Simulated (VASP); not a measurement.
## A VASP study of VCrO4 (optB86b-vdW + U): structure first, properties next

How well does optB86b-vdW + U reproduce what experiment finds for VCrO4? The cell is relaxed first, and properties follow on it. The steps: full relaxation (optB86b-vdW + U), second relaxation, density, ELF and potential (optB86b-vdW + U), band structure (optB86b-vdW + U), total and projected DOS (optB86b-vdW + U) and zone-centre phonons (optB86b-vdW + U). The start is a cell from a database of measured crystal structures.

Method: optB86b-vdW, DFT+U (Cr d 4 eV, V d 5 eV), spin-polarised from a ferromagnetic start; plane waves and PAW (V_sv, Cr_pv, O), in VASP 6.6.1.

The experiments to compare with:

“High-pressure characterization of multifunctional CrVO4” (2020, arxiv:2004.08072) reports for CrVO4, orthorhombic CrVO4-type (phase III), by powder XRD (solid-state synthesised polycrystal, 300 K): lattice constant a (a, Cmcm cell) 5.568 ± 0.004 Å [atomic positions fixed to database values, not refined]; lattice constant b (b, Cmcm cell) 8.208 ± 0.007 Å [atomic positions fixed to database values, not refined]; lattice constant c (c, Cmcm cell) 5.977 ± 0.003 Å [atomic positions fixed to database values, not refined].

Report form: the programs' logs are mostly left out.

**1. The starting structure**

Before any relaxation, the start is as follows. It takes space group Cmcm (No. 63, orthorhombic). The conventional cell has a = 5.568 Å, b = 8.208 Å, c = 5.977 Å, α = 90.00°, β = 90.00°, γ = 90.00°. V has 4 O at 1.63 to 1.71 Å nearest. Nearest to Cr lie 6 O at 1.98 to 2.05 Å. Nearest to O lie 1 V at 1.63 Å and 1 Cr at 1.98 Å. Nearest to O lie 1 V at 1.71 Å and 2 Cr at 2.05 Å. Farther neighbours and most contacts between anions are not listed.

**2. Full relaxation (optB86b-vdW + U)**

The start need not lie at this functional's minimum. ISIF = 3 frees volume, shape and positions, and EDIFFG sets the threshold on forces and stress at which the search stops. optB86b-vdW pairs nonlocal correlation with a less repulsive exchange of B86b form. LUSE_VDW switches on a nonlocal correlation term for dispersion. A Hubbard U penalises fractional filling of the localised shell, which semilocal functionals favour.

Contents of INCAR:

```
SYSTEM = VCrO4
PREC = Accurate
ENCUT = 520
EDIFF = 1E-06
NELM = 100
ISMEAR = 0
SIGMA = 0.05
LREAL = .FALSE.
ALGO = Normal
GGA = MK
AGGAC = 0
LUSE_VDW = .TRUE.
PARAM1 = 0.1234
PARAM2 = 1
LASPH = .TRUE.
NBANDS = 73
ISPIN = 2
MAGMOM = 2 2 3 3 0 0 0 0 0 0 0 0
LDAU = .TRUE.
LDAUTYPE = 2
LDAUL = 2 2 -1
LDAUU = 5 4 0
LDAUJ = 0 0 0
LDAUPRINT = 1
LMAXMIX = 4
LORBIT = 11
LWAVE = .FALSE.
LCHARG = .FALSE.
KPAR = 8
IBRION = 2
NSW = 60
ISIF = 3
EDIFFG = -0.01
```

Contents of POSCAR:

```
VCrO4
1.0
    2.7840000000     -4.1040000000      0.0000000000
    2.7840000000      4.1040000000      0.0000000000
    0.0000000000      0.0000000000      5.9770000000
V Cr O
2 2 8
Direct
    0.6450000000      0.3550000000      0.2500000000
    0.3550000000      0.6450000000      0.7500000000
    0.0000000000      0.0000000000      0.0000000000
    0.0000000000      0.0000000000      0.5000000000
    0.7590000000      0.2410000000      0.0260000000
    0.2410000000      0.7590000000      0.5260000000
    0.2410000000      0.7590000000      0.9740000000
    0.7590000000      0.2410000000      0.4740000000
    0.7760000000      0.7260000000      0.2500000000
    0.2240000000      0.2740000000      0.7500000000
    0.7260000000      0.7760000000      0.7500000000
    0.2740000000      0.2240000000      0.2500000000
```

Contents of KPOINTS:

```
Automatic mesh
0
Gamma
4 4 4
0 0 0
```

PAW data sets: V_sv, Cr_pv and O (PBE family, release 64).

Launch:

```
mpirun -np 8 vasp_std
```

It took 90 min on 8 MPI ranks of AMD EPYC 7R43, shared host; peak memory 8 GiB.

The magnetic state follows from one typed start and may not be the lowest. The gap is read on the k-mesh alone, so it is an upper bound where the band edges lie off the mesh. The PAW data sets were made with PBE, which is usual practice but a small mismatch for other functionals. The run keeps the 8 symmetry operations of its start, so it cannot find a distortion of lower symmetry.

Relaxation path (22 of 37):

```
step  energy less that of the first step (eV)  largest force (eV/Å)  pressure (GPa)  volume (Å³)
   1                                   0.0000                3.7570           14.62       136.58
   3                                  -0.9433                0.6831           -2.42       143.44
   4                                  -0.9463                0.5877           -1.77       143.10
   6                                  -0.9327                1.7817            1.83       141.44
   8                                  -1.0026                0.2219            0.35       141.76
  10                                  -1.0100                0.0652            0.55       142.01
  11                                  -1.0123                0.0820            0.75       142.22
  13                                  -1.0158                0.1054           -0.28       143.06
  15                                  -1.0170                0.0729           -0.24       143.19
  16                                  -1.0177                0.0351           -0.01       143.01
  18                                  -1.0180                0.0352           -0.01       142.98
  20                                  -1.0183                0.0161           -0.06       142.98
  22                                  -1.0183                0.0458           -0.01       142.94
  23                                  -1.0183                0.0364            0.02       142.95
  25                                  -1.0183                0.0336           -0.05       142.95
  27                                  -1.0184                0.0291            0.02       142.92
  28                                  -1.0185                0.0204            0.08       142.85
  30                                  -1.0185                0.0336            0.14       142.78
  32                                  -1.0186                0.0263            0.03       142.79
  34                                  -1.0187                0.0292           -0.06       142.80
  35                                  -1.0187                0.0132           -0.02       142.77
  37                                  -1.0187                0.0095           -0.02       142.75
```

```
conventional cell, symmetrised  before  after  change
                         a (Å)   5.568  5.646  +1.4 %
                         b (Å)   8.208  8.285  +0.9 %
                         c (Å)   5.977  6.103  +2.1 %
              volume (Å³/atom)   11.38  11.90  +4.5 %
```

The atoms that moved most (Å, as changes of fractional coordinates times the final cell):

```
atom      dx      dy     dz  length
 O12  -0.089   0.051  0.000   0.102
 O10  -0.089  -0.051  0.000   0.102
  O9   0.089   0.051  0.000   0.102
 O11   0.089  -0.051  0.000   0.102
  V1   0.000   0.031  0.000   0.031
  V2   0.000  -0.031  0.000   0.031
  O5   0.000  -0.019  0.006   0.020
  O6   0.000   0.019  0.006   0.020
```

Final coordinates:

```xyz
12
Lattice="2.8230 -4.1427 0.0000 2.8230 4.1427 0.0000 0.0000 0.0000 6.1030" Properties=species:S:1:pos:R:3 pbc="T T T"
V     2.8230   -1.1704    1.5258
V     2.8230    1.1704    4.5773
Cr    0.0000    0.0000    0.0000
Cr    0.0000    0.0000    3.0515
O     2.8230   -2.1648    0.1647
O     2.8230    2.1648    3.2162
O     2.8230    2.1648    5.9383
O     2.8230   -2.1648    2.8868
O     4.3287   -0.1564    1.5258
O     1.3173    0.1564    4.5773
O     4.3287    0.1564    4.5773
O     1.3173   -0.1564    1.5258
```

A gap read on the k-mesh alone can miss the band edges.

Numbers from this step:

```yaml
electrons: 98
bands: 73
irreducible_k_points: 21
symmetry_operations: 8
free_energy_toten: -63.8871 eV
fermi_energy: 2.890 eV
pressure: -0.01594 GPa
moment_of_the_cell_from_the_last_line_of_the_log: 6 μB
metallic: no
valence_top_at_k: 0.5, 0.5, 0
conduction_bottom_at_k: 0, 0, 0
least_direct_gap_at_k: 0.5, 0, 0
scf_cycles_over_all_ionic_steps: 261
gap_on_the_k_mesh: 2.121 eV
least_direct_gap_on_the_k_mesh: 2.346 eV
```

Spin moment in the PAW sphere by atom:

```
atom  spin moment in the PAW sphere (μB)
  V1                                0.15
  V2                                0.15
 Cr3                                2.92
 Cr4                                2.92
  O5                               -0.05
  O6                               -0.05
  O7                               -0.05
  O8                               -0.05
  O9                               -0.04
 O10                               -0.04
 O11                               -0.04
 O12                               -0.04
```

It ends with a largest force of 0.010 eV/Å and a pressure of -0.02 GPa. The volume lies +4.5 % from that of the database's start.

**3. Second relaxation**

The basis stayed that of the start cell while the cell moved. A rerun from the cell reached resets it; the error of the finite cutoff stays. The mesh changes with the cell too.

Changes to INCAR since step 2:

```diff
@@ -28,3 +28,4 @@
 LCHARG = .FALSE.
-KPAR = 8
+KPAR = 4
+NCORE = 2
 IBRION = 2
```

Contents of POSCAR:

```
VCrO4
1.0
    2.8230055340     -4.1427358862      0.0000000000
    2.8230055340      4.1427358862      0.0000000000
    0.0000000000      0.0000000000      6.1030386435
V Cr O
2 2 8
Direct
    0.6412579368      0.3587420632      0.2500000000
    0.3587420632      0.6412579368      0.7500000000
    0.0000000000      0.0000000000      0.0000000000
    0.0000000000      0.0000000000      0.5000000000
    0.7612762714      0.2387237286      0.0269905369
    0.2387237286      0.7612762714      0.5269905369
    0.2387237286      0.7612762714      0.9730094631
    0.7612762714      0.2387237286      0.4730094631
    0.7855612089      0.7478143723      0.2500000000
    0.2144387911      0.2521856277      0.7500000000
    0.7478143723      0.7855612089      0.7500000000
    0.2521856277      0.2144387911      0.2500000000
```

Contents of KPOINTS:

```
Automatic mesh
0
Gamma
4 4 3
0 0 0
```

Launch:

```
mpirun -np 8 vasp_std
```

Elapsed: 2.3 min, on 8 MPI ranks; peak memory 4 GiB.

Little changed from the start: no atom moved by 0.005 Å and no cell edge by 0.1 %.

Numbers from this step:

```yaml
irreducible_k_points: 14
free_energy_toten: -63.8977 eV
fermi_energy: 3.020 eV
pressure: 0.07574 GPa
scf_cycles_over_all_ionic_steps: 21
gap_on_the_k_mesh: 2.122 eV
```

It ends with a largest force of 0.009 eV/Å and a pressure of 0.08 GPa. The volume moved by under 0.01 %: the run met its threshold at the first step.

**4. Density, ELF and potential (optB86b-vdW + U)**

The relaxed cell gets a fresh self-consistent run, on a basis set for its own volume, to fix the density and to check the remaining stress.

Changes to INCAR since step 3:

```diff
@@ -27,8 +27,6 @@
 LWAVE = .FALSE.
-LCHARG = .FALSE.
-KPAR = 4
+LCHARG = .TRUE.
 NCORE = 2
-IBRION = 2
-NSW = 60
-ISIF = 3
-EDIFFG = -0.01
+ISIF = 2
+LELF = .TRUE.
+LVHAR = .TRUE.
```

POSCAR is that of step 3.

KPOINTS is that of step 3.

Launch:

```
mpirun -np 8 vasp_std
```

The job ended after 84 s (8 MPI ranks; peak memory 2 GiB; 11 min of CPU time).

With spin, VASP writes an ELF for each channel.

This step gave:

```
SCF cycles   : 20
bands        : 76
Fermi energy : 3.042 eV
pressure     : 0.07979 GPa
```

Valence electrons inside each PAW sphere by angular momentum. Sphere charges, by row:

```
atom  s (e)  p (e)  d (e)  tot (e)
  V1  2.394  6.412  3.061    11.87
  V2  2.394  6.412  3.061    11.87
 Cr3  0.277   6.32  3.911    10.51
 Cr4  0.277   6.32  3.911    10.51
  O5  1.582  3.431      0    5.013
  O6  1.582  3.431      0    5.013
  O7  1.582  3.431      0    5.013
  O8  1.582  3.431      0    5.013
  O9  1.559  3.484      0    5.043
 O10  1.559  3.484      0    5.043
 O11  1.559  3.484      0    5.043
 O12  1.559  3.484      0    5.043
```

Spin density in the bc plane of the conventional cell at fractional x = 0.000, with atoms of V and Cr and O within 0.2 Å of it.

Values in e/Å³, 9 rows by 16 columns, each cell a mean:
```
 1.8  0.4  0.0  0.0  0.0  0.0  0.0  0.0  0.0  0.0  0.0  0.0 -0.1  0.0  0.1  1.4
 0.1  0.0  0.0  0.0  0.0  0.0  0.0  0.0  0.0  0.0  0.1  0.0  0.0  0.0  0.0  0.1
 0.0  0.0  0.0  0.0  0.0  0.0  0.0  0.0  0.0  0.1  0.1  0.0  0.0  0.0  0.0  0.0
 1.1  0.3  0.0  0.0  0.0  0.0  0.0  0.0  0.0  0.0  0.0  0.0  0.0  0.0  0.1  0.9
 2.8  0.3  0.0 -0.1  0.0  0.0  0.0  0.0  0.0  0.0  0.0  0.0 -0.1  0.0  0.1  2.0
 0.6  0.2  0.0  0.0  0.0  0.0  0.0  0.0  0.0  0.0  0.0  0.0  0.0  0.0  0.1  0.5
 0.0  0.0  0.0  0.0  0.0  0.1  0.1  0.0  0.0  0.0  0.0  0.0  0.0  0.0  0.0  0.0
 0.3  0.1  0.0  0.0  0.0  0.0  0.0  0.0  0.0  0.0  0.0  0.0  0.0  0.0  0.1  0.2
 2.4  0.3  0.0 -0.1  0.0  0.0  0.0  0.0  0.0  0.0  0.0  0.0  0.0  0.0  0.1  1.8
```
Columns run along b (8.3 Å), rows up along c (6.1 Å), edges of the conventional cell, whose origin can differ from the input's. Atoms in or near the plane, at fractional coordinates: V at (0.36, 0.25), V at (0.64, 0.75), Cr at (0.00, 0.00), Cr at (0.00, 0.50), O at (0.24, 0.03), O at (0.76, 0.53), O at (0.76, 0.97), O at (0.24, 0.47).

ELF of up spins in the bc plane of the conventional cell at fractional x = 0.000, with atoms of V and Cr and O within 0.2 Å of it. It is the smooth field of the valence electrons, not physical close to the nuclei.

Ten even steps from '_' (0.01) to '@' (0.83), each cell a mean:
```
..--::++@@@@@@@@**..________::##%%**##%%--::::
====::::**%%%%**::________..::==##%%@@##::--++
......__..----::________..++##**++++**==....::
________________________::######**::....______
..________....__________::######++----::____..
--::....--****==..______..==++++++##%%++::::--
--++::--%%@@@@%%==__________..++%%##%%%%----==
__::..**@@%%@@@@**::________==%%@@**##@@--....
..::..**@@**##%%==..________--%%@@@@@@##::--::
====::++%%%%%%++--::________..++%%@@##==..====
::::..::++**==**####--________..----::____....
________....==####%%==________________________
..____..----==####%%==____________..__________
----..--##%%**++++++::________::++**==::..::--
--==::**@@##%%**--..________::**@@@@@@++::====
__....**@@**%%@@**::________==%%@@%%%%%%::::..
```
Columns run along b (8.3 Å), rows up along c (6.1 Å), edges of the conventional cell, whose origin can differ from the input's. Atoms in or near the plane, at fractional coordinates: V at (0.36, 0.25), V at (0.64, 0.75), Cr at (0.00, 0.00), Cr at (0.00, 0.50), O at (0.24, 0.03), O at (0.76, 0.53), O at (0.76, 0.97), O at (0.24, 0.47).

Valence density in the bc plane of the conventional cell at fractional x = 0.000, with atoms of V and Cr and O within 0.2 Å of it. It is the smooth field of the valence electrons, not physical close to the nuclei.

Values in e/Å³, 9 rows by 16 columns, each cell a mean:
```
 6  1  1  2  2  0  0  0  0  0  1  3  5  2  1  5
 0  0  0  0  0  0  0  0  0  3  7  3  1  0  0  0
 0  0  0  0  0  0  0  0  0  5 10  4  0  0  0  0
 4  1  0  1  1  0  0  0  0  0  1  2  4  1  0  3
10  2  1  5  5  1  0  0  0  0  0  3  5  2  1  7
 2  0  0  2  2  2  2  0  0  0  0  0  0  0  0  1
 0  0  0  0  2 10  9  1  0  0  0  0  0  0  0  0
 1  0  0  1  2  4  3  0  0  0  0  0  0  0  0  1
 8  2  1  5  5  1  0  0  0  0  0  2  4  1  1  6
```
Columns run along b (8.3 Å), rows up along c (6.1 Å), edges of the conventional cell, whose origin can differ from the input's. Atoms in or near the plane, at fractional coordinates: V at (0.36, 0.25), V at (0.64, 0.75), Cr at (0.00, 0.00), Cr at (0.00, 0.50), O at (0.24, 0.03), O at (0.76, 0.53), O at (0.76, 0.97), O at (0.24, 0.47).

In this run the pressure is 0.08 GPa, small enough to go on.

[end of part 1 of 2]

[Lines on the potential files, build, host, timing and source positions are cut from VASP's logs without a mark.]

[Logs are printed without paths, hosts, clocks, repeated set-up lines and the standing remarks that a program may print on its own settings, such as how far it seeks lower states.]

[Hosts, paths, dates, database ids (printed as entryN), source tags and the programs' standing remarks are cut or masked in the printed files.]

[A measured line is paired with the nearest computed mode of its activity, which favours agreement.]

[In band tables of VASP the shares of atoms and orbitals are scaled to a sum of 1 inside the atoms' spheres.]
